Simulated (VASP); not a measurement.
# Li8Nb7SiO23 (a cell with a defect) in VASP: notebook

Aim: see how the results for Li8Nb7SiO23 (a cell with a defect) move with the level of theory and the settings. Levels: PBE, LDA. Tasks: single point.

All numbers are computed with VASP 6.6.1; they aren't measurements. Logs are shortened: lines on timing, memory, paths and dates and some standing lists are left out, and cuts for length are marked.

### Step 1. The cell of the first run

The cell holds a defect, 39 atoms: a = 5.550 Å, b = 11.101 Å, c = 11.101 Å, α = 55.75°, β = 55.75°, γ = 55.75°.

### Step 2. Single point, PBE

INCAR

```
  PREC = Accurate
  ENCUT = 650
  EDIFF = 1E-6
  ISMEAR = -1
  SIGMA = 0.01
  LREAL = Auto
  LASPH = T
  NELM = 120
  ALGO = Normal
  ISIF = 2
  LWAVE = F
  LCHARG = F
  GGA = PE
  NBANDS = 154
  NELECT = 258.0
  GGA_COMPAT = F
```

KPOINTS

```
regular mesh
0
Gamma
  1 1 1
```

POSCAR

```
Li8Nb7SiO23
1.0
    2.5949501352      1.4981951591      4.6722232478
   -5.1899002704      2.9963903182      9.3444464955
    0.0000000000     -5.9927806363      9.3444464955
Li Nb O Si
8 7 23 1
Direct
    0.7111430576      0.3645841769      0.3559858563
    0.2157878467      0.1240293631      0.1024223105
    0.7154155184      0.3360585796      0.8587895116
    0.2104978240      0.1097081108      0.6164392182
    0.7062603648      0.8516211187      0.3715636382
    0.2134609783      0.6097638935      0.1160923211
    0.7505861034      0.8406664832      0.8514449943
    0.2051756993      0.5999911152      0.6148933993
    0.9886912836      0.4890216980      0.5107703472
    0.5025253636      0.2514899978      0.2471492482
    0.9985111809      0.5001986036      1.0029710290
    0.9899951271      1.0101372612      0.5000980242
    0.4963979978      0.7498139062      0.2535401855
    0.9905783908      0.9959777450      1.0078017963
    0.4983946738      0.7500045774      0.7536742705
    0.2742785547      0.3199274556      0.4435823489
    0.6340263020      0.4464195828      0.1434608502
    0.8865929817      0.1408854585      0.3187564338
    0.3946518281      0.0709181962      0.3862971190
    0.7926112993      0.1936798808      0.0694123839
    0.1377625409      0.3923121795      0.1997301898
    0.2781471594      0.3221548348      0.9657209005
    0.6353787583      0.4231867150      0.6431273751
    0.9825142420      0.1351060086      0.8161073857
    0.7706139322      0.2045405250      0.5582115014
    0.1582026491      0.3975201709      0.6757617100
    0.2722486412      0.8290024652      0.4399027057
    0.6230015400      0.9562229574      0.1272808891
    0.8715539810      0.6421898241      0.3279070667
    0.3752464457      0.5773405676      0.3809788396
    0.7809332067      0.6989194731      0.0715443549
    0.1455450086      0.8969681293      0.1874203273
    0.2958208163      0.8180199980      0.9482716085
    0.6454315614      0.9442831595      0.6419910486
    0.8951620215      0.6395495710      0.8175175460
    0.3832127342      0.5749447227      0.8924724729
    0.7644543893      0.6911057316      0.5763068097
    0.1409895094      0.8941874105      0.6956253720
    0.4972893760      0.2625747935      0.7151005863
```

Potentials or basis: VASP PAW PBE potentials, release 64 (Li_sv, Nb_sv, O, Si).

Started as:

```console
$ cat potpaw_PBE.64/Li_sv/POTCAR potpaw_PBE.64/Nb_sv/POTCAR potpaw_PBE.64/O/POTCAR potpaw_PBE.64/Si/POTCAR > POTCAR
$ mpirun -np 1 vasp_gam > vasp.out
```

OUTCAR:

```text
PREC = Accurate
   ENCUT = 650
   EDIFF = 1E-6
   ISMEAR = -1
   LREAL = Auto
   LASPH = T
   NELM = 120
   ISIF = 2
   GGA = PE
   NELECT = 258.0

 ion  position               nearest neighbor table
   1  0.711  0.365  0.356-  25 2.00  21 2.08  30 2.08  17 2.20
   2  0.216  0.124  0.102-  22 1.94  28 2.01  18 2.08  20 2.20
   3  0.715  0.336  0.859-  24 2.02  22 2.07  20 2.09  23 2.23
   4  0.210  0.110  0.616-  24 1.93  16 2.09  34 2.12  38 2.22
   5  0.706  0.852  0.372-  37 2.02  19 2.08  29 2.20  27 2.20  32 2.23
   6  0.213  0.610  0.116-  17 2.06  33 2.10  29 2.10  21 2.25  31 2.26
   7  0.751  0.841  0.851-  38 2.03  31 2.08  35 2.09  34 2.20  33 2.22
   8  0.205  0.600  0.615-  35 2.03  26 2.08  23 2.13  27 2.25  37 2.26
   9  0.989  0.489  0.511-  16 1.87  23 1.92  29 1.95  26 2.01  37 2.19  30 2.22
  10  0.503  0.251  0.247-  21 1.88  20 1.89  19 1.89  18 2.13  17 2.14  16 2.15
  11  0.999  0.500  0.003-  22 1.80  17 1.91  35 1.93  36 2.16  21 2.17  31 2.18
  12  0.990  0.010  0.500-  34 1.89  18 1.89  27 1.93  25 2.07  19 2.16  38 2.18
  13  0.496  0.750  0.254-  30 1.86  31 1.89  32 1.92  29 2.11  27 2.13  28 2.19
  14  0.991  0.996  0.008-  24 1.80  28 1.85  33 1.91  32 2.08  20 2.15
  15  0.498  0.750  0.754-  36 1.87  37 1.89  38 1.90  35 2.14  33 2.16  34 2.16
  16  0.274  0.320  0.444-   9 1.87   4 2.09  10 2.15
  17  0.634  0.446  0.143-  11 1.91   6 2.06  10 2.14   1 2.20
  18  0.887  0.141  0.319-  12 1.89   2 2.08  10 2.13
  19  0.395  0.071  0.386-  10 1.89   5 2.08  12 2.16
  20  0.793  0.194  0.069-  10 1.89   3 2.09  14 2.15   2 2.20
  21  0.138  0.392  0.200-  10 1.88   1 2.08  11 2.17   6 2.25
  22  0.278  0.322  0.966-  11 1.80   2 1.94   3 2.07
  23  0.635  0.423  0.643-  39 1.91   9 1.92   8 2.13   3 2.23
  24  0.983  0.135  0.816-  14 1.80   4 1.93   3 2.02
  25  0.771  0.205  0.558-  39 1.71   1 2.00  12 2.07
  26  0.158  0.398  0.676-  39 1.73   9 2.01   8 2.08
  27  0.272  0.829  0.440-  12 1.93  13 2.13   5 2.20   8 2.25
  28  0.623  0.956  0.127-  14 1.85   2 2.01  13 2.19
  29  0.872  0.642  0.328-   9 1.95   6 2.10  13 2.11   5 2.20
  30  0.375  0.577  0.381-  13 1.86   1 2.08   9 2.22
  31  0.781  0.699  0.072-  13 1.89   7 2.08  11 2.18   6 2.26
  32  0.146  0.897  0.187-  13 1.92  14 2.08   5 2.23
  33  0.296  0.818  0.948-  14 1.91   6 2.10  15 2.16   7 2.22
  34  0.645  0.944  0.642-  12 1.89   4 2.12  15 2.16   7 2.20
  35  0.895  0.640  0.818-  11 1.93   8 2.03   7 2.09  15 2.14
  36  0.383  0.575  0.892-  15 1.87  11 2.16
  37  0.764  0.691  0.576-  15 1.89   5 2.02   9 2.19   8 2.26
  38  0.141  0.894  0.696-  15 1.90   7 2.03  12 2.18   4 2.22
  39  0.497  0.263  0.715-  25 1.71  26 1.73  23 1.91

  LATTYP: Found a base centered monoclinic cell.
 ALAT       =    15.1977748150
 B/A-ratio  =     0.6829815988
 C/A-ratio  =     0.3652177897
 COS(beta)  =    -0.0918250334

  Lattice vectors:

 A1 = (   7.7848504056,  -1.4981951591,  -4.6722232477)
 A2 = (   2.5949501352,   7.4909757954,  -4.6722232477)
 A3 = (   2.5949501352,   1.4981951591,   4.6722232478)

Analysis of symmetry for initial positions (statically):
=====================================================================
 Subroutine PRICEL returns:
 Original cell was already a primitive cell.

 Routine SETGRP: Setting up the symmetry group for a
 base centered monoclinic supercell.

 Subroutine GETGRP returns: Found  1 space group operations
 (whereof  1 operations were pure point group operations)
 out of a pool of  4 trial point group operations.

The static configuration has the point symmetry C_1 .

Analysis of symmetry for dynamics (positions and initial velocities):
=====================================================================
 Subroutine PRICEL returns:
 Original cell was already a primitive cell.

 Routine SETGRP: Setting up the symmetry group for a
 base centered monoclinic supercell.

 Subroutine GETGRP returns: Found  1 space group operations
 (whereof  1 operations were pure point group operations)
 out of a pool of  4 trial point group operations.

The dynamic configuration has the point symmetry C_1 .

 Subroutine INISYM returns: Found  1 space group operations
 (whereof  1 operations are pure point group operations),
 and found     1 'primitive' translations

----------------------------------------------------------------------------------------

                                     Primitive cell

  volume of cell :     435.9455

  direct lattice vectors                    reciprocal lattice vectors
     2.594950135  1.498195159  4.672223248     0.192681930  0.111244964  0.071343623
    -5.189900270  2.996390318  9.344446495    -0.096340965  0.055622482  0.035671811
     0.000000000 -5.992780636  9.344446495    -0.000000000 -0.111244964  0.035671811

  length of vectors
     5.550497727 11.100995454 11.100995454     0.233648626  0.116824313  0.116824313

  position of ions in fractional coordinates (direct lattice)
     0.711143058  0.364584177  0.355985856
     0.215787847  0.124029363  0.102422311
     0.715415518  0.336058580  0.858789512
     0.210497824  0.109708111  0.616439218
     0.706260365  0.851621119  0.371563638
     0.213460978  0.609763894  0.116092321
[... 31 lines left out ...]
     0.140989509  0.894187411  0.695625372
     0.497289376  0.262574794  0.715100586

  ion indices of the primitive-cell ions
   primitive index   ion index
                 1           1
                 2           2
                 3           3
                 4           4
                 5           5
                 6           6
[... 31 lines left out ...]
                38          38
                39          39

----------------------------------------------------------------------------------------

 KPOINTS: regular mesh

Automatic generation of k-mesh.
 Grid dimensions read from file:
 generate k-points for:    1    1    1

 Generating k-lattice:

  Cartesian coordinates                     Fractional coordinates (reciprocal lattice)
     0.192681930  0.111244964  0.071343623     1.000000000  0.000000000  0.000000000
    -0.096340965  0.055622482  0.035671811     0.000000000  1.000000000  0.000000000
    -0.000000000 -0.111244964  0.035671811     0.000000000  0.000000000  1.000000000

  Length of vectors
     0.233648626  0.116824313  0.116824313

  Shift w.r.t. Gamma in fractional coordinates (k-lattice)
     0.000000000  0.000000000  0.000000000

 Subroutine IBZKPT returns following result:
 ===========================================

 Found      1 irreducible k-points:

 Following reciprocal coordinates:
            Coordinates               Weight
  0.000000  0.000000  0.000000      1.000000
   k-points           NKPTS =      1   k-points in BZ     NKDIM =      1   number of bands    NBANDS=    154
   number of dos      NEDOS =    301   number of ions     NIONS =     39
   total plane-waves  NPLWV = 442368
   dimension x,y,z NGX =    48 NGY =   96 NGZ =   96
   dimension x,y,z NGXF=    96 NGYF=  192 NGZF=  192
   ions per type =               8   7  23   1
   NGX,Y,Z   is equivalent  to a cutoff of  14.38, 14.38, 14.38 a.u.
   NGXF,Y,Z  is equivalent  to a cutoff of  28.75, 28.75, 28.75 a.u.
 SYSTEM =  unknown system
   PREC   = accura    normal or accurate (medium, high low for compatibility)
   ISTART =      0    job   : 0-new  1-cont  2-samecut
   ICHARG =      2    charge: 1-file 2-atom 10-const
   ISPIN  =      1    spin polarized calculation?
   LNONCOLLINEAR =      F non collinear calculations
   LSORBIT =      F    spin-orbit coupling
   LASPH  =      T    aspherical Exc in radial PAW
   ENCUT  =  650.0 eV  47.77 Ry    6.91 a.u.  11.54 23.08 23.08*2*pi/ulx,y,z
   NELM   =    120;   NELMIN=  2; NELMDL= -5     # of ELM steps
   EDIFF  = 0.1E-05   stopping-criterion for ELM
   LREAL  =      T    real-space projection
   EDIFFG = 0.1E-04   stopping-criterion for IOM
   NSW    =      0    number of steps for IOM
   IBRION =     -1    ionic relax: 0-MD 1-quasi-New 2-CG
   NFREE  =      0    steps in history (QN), initial steepest desc. (CG)
   ISIF   =      2    stress and relaxation
   ISYM   =      2    0-nonsym 1-usesym 2-fastsym
   POTIM  = 0.5000    time-step for ionic-motion
   TEBEG  =    0.0;   TEEND  =   0.0 temperature during run
   PSTRESS=    0.0 pullay stress
   NELECT =     258.0000    total number of electrons
   NUPDOWN=      -1.0000    fix difference up-down
   EMIN   =  10.00;   EMAX   =-10.00  energy-range for DOS
   EFERMI =   0.00;   METHOD = LEGACY
   ISMEAR =    -1;   SIGMA  =   0.01  broadening in eV -4-tet -1-fermi 0-gaus
   EFERMI_NEDOS =   21; number of points for ismear=-14 and -15
   IALGO  =     38    algorithm
   IMIX   =      4    mixing-type and parameters
     AMIX     =   0.40;   BMIX     =  1.00
     AMIX_MAG =   1.60;   BMIX_MAG =  1.00
  volume/ion in A,a.u.               =      11.18        75.43
  Fermi-wavevector in a.u.,A,eV,Ry     =   1.374477  2.597384 25.703932  1.889186
  Thomas-Fermi vector in A             =   2.499900
   LORBIT       =      0    0 simple, 1 ext, 2 COOP (PROOUT), +10 PAW based schemes
   GGA     = PE    functional components
   LHFCALC =     F    Hartree Fock is set to
   AEXX    =    0.0000 exact exchange contribution
   IVDW    =     0    specifies the selected vdW correction
   LEPSILON=     F    determine dielectric tensor
   LRPA    =     F    only Hartree local field effects (RPA)
 non-spin polarized calculation
  energy-cutoff  :      650.00
  volume of cell :      435.95
 maximum number of plane-waves:      8216
 NGX is ok and might be reduce to    48
   NGX = 23   NGY = 47   NGZ = 47

 number of electron     258.0000003 magnetization

 Free energy of the ion-electron system (eV)
  ---------------------------------------------------
  ext. energy  EPLUGINS =         0.00000000
  ---------------------------------------------------
  free energy    TOTEN  =      -296.70992458 eV

  energy without entropy =     -296.70992458  energy(sigma->0) =     -296.70992458

 E-fermi :   5.4724     XC(G=0): -10.4729

 val. band max:        5.2132220708   @ k =   0.0000   0.0000   0.0000
 cond. band min:       6.4964829735   @ k =   0.0000   0.0000   0.0000
 fundamental gap:      1.2832609027
 Fermi energy:         5.4724296426

 k-point     1 :       0.0000    0.0000    0.0000
  band No.  band energies     occupation
      1     -51.3711      2.00000
      2     -51.3655      2.00000
      3     -51.3489      2.00000
      4     -51.3092      2.00000
      5     -51.2492      2.00000
      6     -51.0495      2.00000
[... 133 lines left out ...]
    140       7.5395      0.00000
    141       7.6277      0.00000
 [bands above 141 left out]

------------------------ aborting loop because EDIFF is reached ----------------------------------------

  FORCE on cell =-STRESS in cart. coord.  units (eV):
  Direction    XX          YY          ZZ          XY          YZ          ZX
  --------------------------------------------------------------------------------------
  -------------------------------------------------------------------------------------
  Total        7.4410417      7.5127846     15.0901577      1.5622907     -0.6351485      2.7235469
  in kB       27.3471509     27.6108189     55.4590118      5.7416961     -2.3342838     10.0095188
  external PRESSURE =      36.8056605 kB  Pullay stress =       0.0000000 kB

 VOLUME and BASIS-vectors are now :
 -----------------------------------------------------------------------------
  energy-cutoff  :      650.00
  volume of cell :      435.95
      direct lattice vectors                 reciprocal lattice vectors
     2.594950135  1.498195159  4.672223248     0.192681930  0.111244964  0.071343623
    -5.189900270  2.996390318  9.344446495    -0.096340965  0.055622482  0.035671811
     0.000000000 -5.992780636  9.344446495    -0.000000000 -0.111244964  0.035671811

 POSITION                                       TOTAL-FORCE (eV/Angst)
 -----------------------------------------------------------------------------------
     -0.04677      0.02452     10.05595        -0.004025      0.038797     -0.001239
     -0.08374      0.08114      3.12427         0.043876     -0.016981     -0.011260
      0.11236     -3.06774     14.50778         0.019859     -0.026185      0.011444
     -0.02314     -3.05009      7.76894         0.021816     -0.020208      0.016202
     -2.58712      1.38321     14.72979         0.001659     -0.012815      0.003000
     -2.61069      1.45118      7.78006         0.006801     -0.020958      0.012349
[... 31 lines left out ...]
     -4.27488     -1.27817     15.51465         0.295900     -0.170591      0.345296
     -0.07230     -2.75363     11.45928         0.216615     -0.247690     -0.059858
 -----------------------------------------------------------------------------------
    total drift:                               -0.005045     -0.005238     -0.009154

  FREE ENERGIE OF THE ION-ELECTRON SYSTEM (eV)
  ---------------------------------------------------
  free  energy   TOTEN  =      -296.7099245836 eV

  energy  without entropy=     -296.7099245836  energy(sigma->0) =     -296.70992458
```

Wall time 9.9 min (1 thread of Intel Xeon 8259CL, shared host); peak memory 0.87 GiB.

What came out:

| Quantity | Value |
| --- | --- |
| Free energy | -296.7099 eV |
| Largest force | 1.280 eV/Å |

Forces on the atoms (eV/Å):
```
Li  -0.004  0.039 -0.001
Li   0.044 -0.017 -0.011
Li   0.020 -0.026  0.011
Li   0.022 -0.020  0.016
Li   0.002 -0.013  0.003
Li   0.007 -0.021  0.012
Li  -0.006  0.048 -0.002
Li   0.015 -0.010  0.002
Nb  -0.027 -1.274 -0.122
Nb  -0.286 -0.223 -0.540
Nb  -0.305 -0.136 -0.548
Nb  -0.371 -0.006 -0.622
Nb   0.502 -0.754 -0.280
Nb   0.026 -0.785 -0.027
Nb  -0.237 -0.318 -0.546
O   -0.092  0.048  0.109
O    0.056  0.305  0.253
O    0.097  0.098  0.201
O    0.212 -0.027  0.246
O    0.053 -0.121  0.003
O    0.266 -0.121  0.274
O   -0.106  0.005  0.056
O   -0.113  0.600 -0.245
O   -0.186  0.555  0.056
O   -0.031 -0.058  0.063
O    0.088  0.385  0.105
O   -0.025  0.045  0.037
O   -0.105  0.406 -0.070
O   -0.180  0.526  0.258
O   -0.044  0.364  0.035
O    0.001 -0.029  0.049
O    0.010  0.344  0.179
O   -0.063  0.043  0.008
O    0.033  0.310  0.311
O    0.033  0.259  0.288
O    0.086  0.057  0.181
O    0.098 -0.059 -0.030
O    0.296 -0.171  0.345
Si   0.217 -0.248 -0.060
```

Caveat: the k points lie up to 1.14 Å⁻¹ apart; the cell carries a net charge on a neutralising background, which shifts energy and pressure; the cell is charged against a uniform background, so pressure and absolute levels hang on convention.

(Part 1 of 3 ends here.)
